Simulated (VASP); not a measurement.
# B2W (P6_3/mmc) in VASP: electric field gradients with r2SCAN

Aim: the electric field gradients of B2W with r2SCAN.

Everything below comes from runs of VASP 6.6.1. Logs are shortened: lines on timing, memory, paths and dates and some standing lists are left out, and cuts for length are marked.

## 1. The cell of the first run

The structure is hexagonal, space group P6_3/mmc (No. 194). Conventional cell: a = 3.015 Å, b = 3.015 Å, c = 13.957 Å, α = 90.00°, β = 90.00°, γ = 120.00°. Within 2.5 Å of B (site symmetry 3m) lie 3 B at 1.86 Å and 4 W at 2.22 to 2.34 Å. Within 2.3 Å of B (site symmetry -6m2) lie 3 B at 1.74 Å. B (site symmetry -6m2) has 3 B at 1.74 Å within 2.3 Å. W (site symmetry 3m) has 10 B at 2.22 to 2.36 Å within 2.9 Å.

## 2. Electric field gradients, r2SCAN

POSCAR reads:

```
B2W
1.0
    3.0151548991      0.0000000000      0.0000000000
   -1.5075774496      2.6112007390      0.0000000000
    0.0000000000      0.0000000000     13.9567111000
B W
8 4
Direct
    0.3333333333      0.6666666667      0.5232806900
    0.6666666667      0.3333333333      0.4767193100
    0.0000000000      0.0000000000      0.2500000000
    0.3333333333      0.6666666667      0.9767193100
    0.6666666667      0.3333333333      0.2500000000
    0.6666666667      0.3333333333      0.0232806900
    0.3333333333      0.6666666667      0.7500000000
    0.0000000000      0.0000000000      0.7500000000
    0.3333333333      0.6666666667      0.1355781800
    0.6666666667      0.3333333333      0.6355781800
    0.3333333333      0.6666666667      0.3644218200
    0.6666666667      0.3333333333      0.8644218200
```

INCAR.step1 reads:

```
ALGO = Normal
EDIFF = 1E-4
ENCUT = 520
GGA = PE
ISMEAR = -1
LASPH = T
LCHARG = F
LREAL = F
LWAVE = T
NBANDS = 52
NELM = 100
PREC = Accurate
SIGMA = 0.05
```

INCAR.step2 reads:

```
ALGO = Normal
EDIFF = 1E-8
ENCUT = 520
ISIF = 2
ISMEAR = -1
ISTART = 1
LASPH = T
LCHARG = F
LEFG = T
LMIXTAU = T
LREAL = F
LWAVE = F
METAGGA = R2SCAN
NBANDS = 52
NELM = 100
PREC = Accurate
SIGMA = 0.05
```

KPOINTS reads:

```
k-points
0
Gamma
  13 13 3
```

Potentials or basis: VASP PAW PBE potentials, release 64 (B, W_sv).

On the command line:

```sh
> cat potpaw_PBE.64/B/POTCAR potpaw_PBE.64/W_sv/POTCAR > POTCAR
> cp INCAR.step1 INCAR
> mpirun -np 1 vasp_std > vasp.out
> cp INCAR.step2 INCAR
> mpirun -np 1 vasp_std > vasp.out
```

OUTCAR:

```text
EDIFF = 1E-8
   ENCUT = 520
   ISIF = 2
   ISMEAR = -1
   ISTART = 1
   LASPH = T
   LREAL = F
   METAGGA = R2SCAN
   NELM = 100
   PREC = Accurate

 ion  position               nearest neighbor table
   1  0.333  0.667  0.523-   2 1.86   2 1.86   2 1.86  11 2.22  10 2.34  10 2.34  10 2.34
   2  0.667  0.333  0.477-   1 1.86   1 1.86   1 1.86  10 2.22  11 2.34  11 2.34  11 2.34
   3  0.000  0.000  0.250-   5 1.74   5 1.74   5 1.74  11 2.36   9 2.36   9 2.36  11 2.36   9 2.36
                            11 2.36
   4  0.333  0.667  0.977-   6 1.86   6 1.86   6 1.86   9 2.22  12 2.34  12 2.34  12 2.34
   5  0.667  0.333  0.250-   3 1.74   3 1.74   3 1.74  11 2.36   9 2.36  11 2.36   9 2.36  11 2.36
                             9 2.36
   6  0.667  0.333  0.023-   4 1.86   4 1.86   4 1.86  12 2.22   9 2.34   9 2.34   9 2.34
   7  0.333  0.667  0.750-   8 1.74   8 1.74   8 1.74  10 2.36  12 2.36  10 2.36  12 2.36  12 2.36
                            10 2.36
   8  0.000  0.000  0.750-   7 1.74   7 1.74   7 1.74  12 2.36  10 2.36  12 2.36  10 2.36  12 2.36
                            10 2.36
   9  0.333  0.667  0.136-   4 2.22   6 2.34   6 2.34   6 2.34   5 2.36   3 2.36   5 2.36   3 2.36
                             3 2.36   5 2.36  11 3.19
  10  0.667  0.333  0.636-   2 2.22   1 2.34   1 2.34   1 2.34   7 2.36   8 2.36   7 2.36   8 2.36
                             8 2.36   7 2.36  12 3.19
  11  0.333  0.667  0.364-   1 2.22   2 2.34   2 2.34   2 2.34   5 2.36   3 2.36   5 2.36   3 2.36
                             3 2.36   5 2.36   9 3.19
  12  0.667  0.333  0.864-   6 2.22   4 2.34   4 2.34   4 2.34   7 2.36   8 2.36   7 2.36   8 2.36
                             8 2.36   7 2.36  10 3.19

  LATTYP: Found a hexagonal cell.
 ALAT       =     3.0151548991
 C/A-ratio  =     4.6288537628

  Lattice vectors:

 A1 = (   3.0151548991,   0.0000000000,   0.0000000000)
 A2 = (  -1.5075774496,   2.6112007390,   0.0000000000)
 A3 = (   0.0000000000,   0.0000000000,  13.9567111000)

Analysis of symmetry for initial positions (statically):
=====================================================================
 Subroutine PRICEL returns:
 Original cell was already a primitive cell.

 Routine SETGRP: Setting up the symmetry group for a
 hexagonal supercell.

 Subroutine GETGRP returns: Found 24 space group operations
 (whereof 12 operations were pure point group operations)
 out of a pool of 24 trial point group operations.

The static configuration has the point symmetry D_3d.
 The point group associated with its full space group is D_6h.
[... 1527 lines left out ...]
    -1.507577450  2.611200739  0.000000000     0.000000000  0.382965578  0.000000000
     0.000000000  0.000000000 13.956711100     0.000000000  0.000000000  0.071650118

 POSITION                                       TOTAL-FORCE (eV/Angst)
 -----------------------------------------------------------------------------------
     -0.00000      1.74080      7.30328         0.000000     -0.000000      0.009928
      1.50758      0.87040      6.65343        -0.000000      0.000000     -0.009928
      0.00000      0.00000      3.48918        -0.000000     -0.000000      0.000000
     -0.00000      1.74080     13.63179         0.000000     -0.000000     -0.009928
      1.50758      0.87040      3.48918         0.000000      0.000000      0.000000
      1.50758      0.87040      0.32492         0.000000      0.000000      0.009928
     -0.00000      1.74080     10.46753        -0.000000     -0.000000      0.000000
      0.00000      0.00000     10.46753        -0.000000     -0.000000      0.000000
     -0.00000      1.74080      1.89223        -0.000000      0.000000     -0.010097
      1.50758      0.87040      8.87058        -0.000000     -0.000000     -0.010097
     -0.00000      1.74080      5.08613        -0.000000     -0.000000      0.010097
      1.50758      0.87040     12.06449         0.000000     -0.000000      0.010097
 -----------------------------------------------------------------------------------
    total drift:                               -0.000000      0.000000     -0.000000

  FREE ENERGIE OF THE ION-ELECTRON SYSTEM (eV)
  ---------------------------------------------------
  free  energy   TOTEN  =      -268.0495418811 eV

  energy  without entropy=     -268.0159216137  energy(sigma->0) =     -268.03273175

 Electric field gradients (V/A^2)
---------------------------------------------------------------------
 ion       V_xx      V_yy      V_zz      V_xy      V_xz      V_yz
---------------------------------------------------------------------
   1       3.939     3.939    -7.878     0.000     0.000    -0.000
   2       3.939     3.939    -7.878     0.000     0.000    -0.000
   3      -0.693    -0.693     1.386     0.000     0.000    -0.000
   4       3.939     3.939    -7.878     0.000    -0.000     0.000
   5      -1.467    -1.467     2.934     0.000    -0.000     0.000
   6       3.939     3.939    -7.878     0.000    -0.000     0.000
   7      -1.467    -1.467     2.934     0.000     0.000    -0.000
   8      -0.693    -0.693     1.386     0.000    -0.000     0.000
   9      53.403    53.403  -106.807    -0.000    -0.000     0.000
  10      53.403    53.403  -106.807    -0.000     0.000    -0.000
  11      53.403    53.403  -106.807    -0.000     0.000    -0.000
  12      53.403    53.403  -106.807    -0.000    -0.000     0.000
---------------------------------------------------------------------

 Electric field gradients after diagonalization (V/A^2)
 (convention: |V_zz| > |V_xx| > |V_yy|)
----------------------------------------------------------------------
 ion       V_xx      V_yy      V_zz     asymmetry (V_yy - V_xx)/ V_zz
----------------------------------------------------------------------
   1       3.939     3.939    -7.878       0.000
   2       3.939     3.939    -7.878       0.000
   3      -0.693    -0.693     1.386       0.000
   4       3.939     3.939    -7.878       0.000
   5      -1.467    -1.467     2.934       0.000
   6       3.939     3.939    -7.878       0.000
   7      -1.467    -1.467     2.934       0.000
   8      -0.693    -0.693     1.386       0.000
   9      53.403    53.403  -106.807       0.000
  10      53.403    53.403  -106.807       0.000
  11      53.403    53.403  -106.807       0.000
  12      53.403    53.403  -106.807       0.000
----------------------------------------------------------------------

           NMR quadrupolar parameters

 Cq : quadrupolar parameter    Cq=e*Q*V_zz/h
 eta: asymmetry parameters     (V_yy - V_xx)/ V_zz
 Q  : nuclear electric quadrupole moment in mb (millibarn)
----------------------------------------------------------------------
 ion       Cq(MHz)       eta       Q (mb)
----------------------------------------------------------------------
   1      -0.019       0.000       1.000
   2      -0.019       0.000       1.000
   3       0.003       0.000       1.000
   4      -0.019       0.000       1.000
   5       0.007       0.000       1.000
   6      -0.019       0.000       1.000
   7       0.007       0.000       1.000
   8       0.003       0.000       1.000
   9      -0.258       0.000       1.000
  10      -0.258       0.000       1.000
  11      -0.258       0.000       1.000
  12      -0.258       0.000       1.000
----------------------------------------------------------------------
```

OSZICAR.step1:

```text
N       E                     dE             d eps       ncg     rms          rms(c)
DAV:   1     0.894329081368E+03    0.89433E+03   -0.43552E+04  4392   0.169E+03
DAV:   2    -0.545636094613E+02   -0.94889E+03   -0.91186E+03  4432   0.518E+02
DAV:   3    -0.120716275661E+03   -0.66153E+02   -0.63033E+02  5312   0.128E+02
DAV:   4    -0.122616912734E+03   -0.19006E+01   -0.18471E+01  5424   0.190E+01
DAV:   5    -0.122655169439E+03   -0.38257E-01   -0.38113E-01  5456   0.249E+00    0.618E+01
DAV:   6    -0.109530183950E+03    0.13125E+02   -0.58589E+01  5196   0.332E+01    0.172E+01
DAV:   7    -0.109486839934E+03    0.43344E-01   -0.30389E+00  5156   0.709E+00    0.845E+00
DAV:   8    -0.109425335074E+03    0.61505E-01   -0.19179E-01  5240   0.217E+00    0.910E-01
DAV:   9    -0.109423474627E+03    0.18604E-02   -0.21405E-02  5344   0.869E-01    0.187E-01
DAV:  10    -0.109423639700E+03   -0.16507E-03   -0.28800E-03  5316   0.267E-01    0.773E-02
DAV:  11    -0.109423599832E+03    0.39868E-04   -0.54402E-04  4748   0.134E-01
   1 F= -.10942360E+03 E0= -.10940622E+03  d E =-.347689E-01
```

It took 8.1 min on 1 thread of Intel Xeon 6975P-C (Granite Rapids), shared host; peak memory 0.36 GiB.

Results:

| Item | Value |
| --- | --- |
| Free energy | -268.0495 eV |
| Pressure | 0.1 GPa |
| Largest force | 0.010 eV/Å |
| Band gap on the k mesh | zero (band 40 reaches 12.63 eV, above the bottom of band 41 at 10.21 eV) |

Forces in eV/Å, atoms in the order of the input:
```
B    0.000  0.000  0.010
B    0.000  0.000 -0.010
B    0.000  0.000  0.000
B    0.000  0.000 -0.010
B    0.000  0.000  0.000
B    0.000  0.000  0.010
B    0.000  0.000  0.000
B    0.000  0.000  0.000
W    0.000  0.000 -0.010
W    0.000  0.000 -0.010
W    0.000  0.000  0.010
W    0.000  0.000  0.010
```

Electric field gradients, principal values (V/Å²):
| atom | least | middle | greatest (by size) |
| --- | --- | --- | --- |
| 1 B | 3.939 | 3.939 | -7.878 |
| 2 B | 3.939 | 3.939 | -7.878 |
| 3 B | -0.693 | -0.693 | 1.386 |
| 4 B | 3.939 | 3.939 | -7.878 |
| 5 B | -1.467 | -1.467 | 2.934 |
| 6 B | 3.939 | 3.939 | -7.878 |
| 7 B | -1.467 | -1.467 | 2.934 |
| 8 B | -0.693 | -0.693 | 1.386 |
| 9 W | 53.403 | 53.403 | -106.807 |
| 10 W | 53.403 | 53.403 | -106.807 |
| 11 W | 53.403 | 53.403 | -106.807 |
| 12 W | 53.403 | 53.403 | -106.807 |

Caveat: without QUAD_EFG the Cq values of the log hold for a quadrupole moment of 1 mb, not for the nuclei; the PAW data sets were made with another functional, which shifts forces and pressure a little; spin-orbit coupling is left out, which moves the levels of the heavy elements.
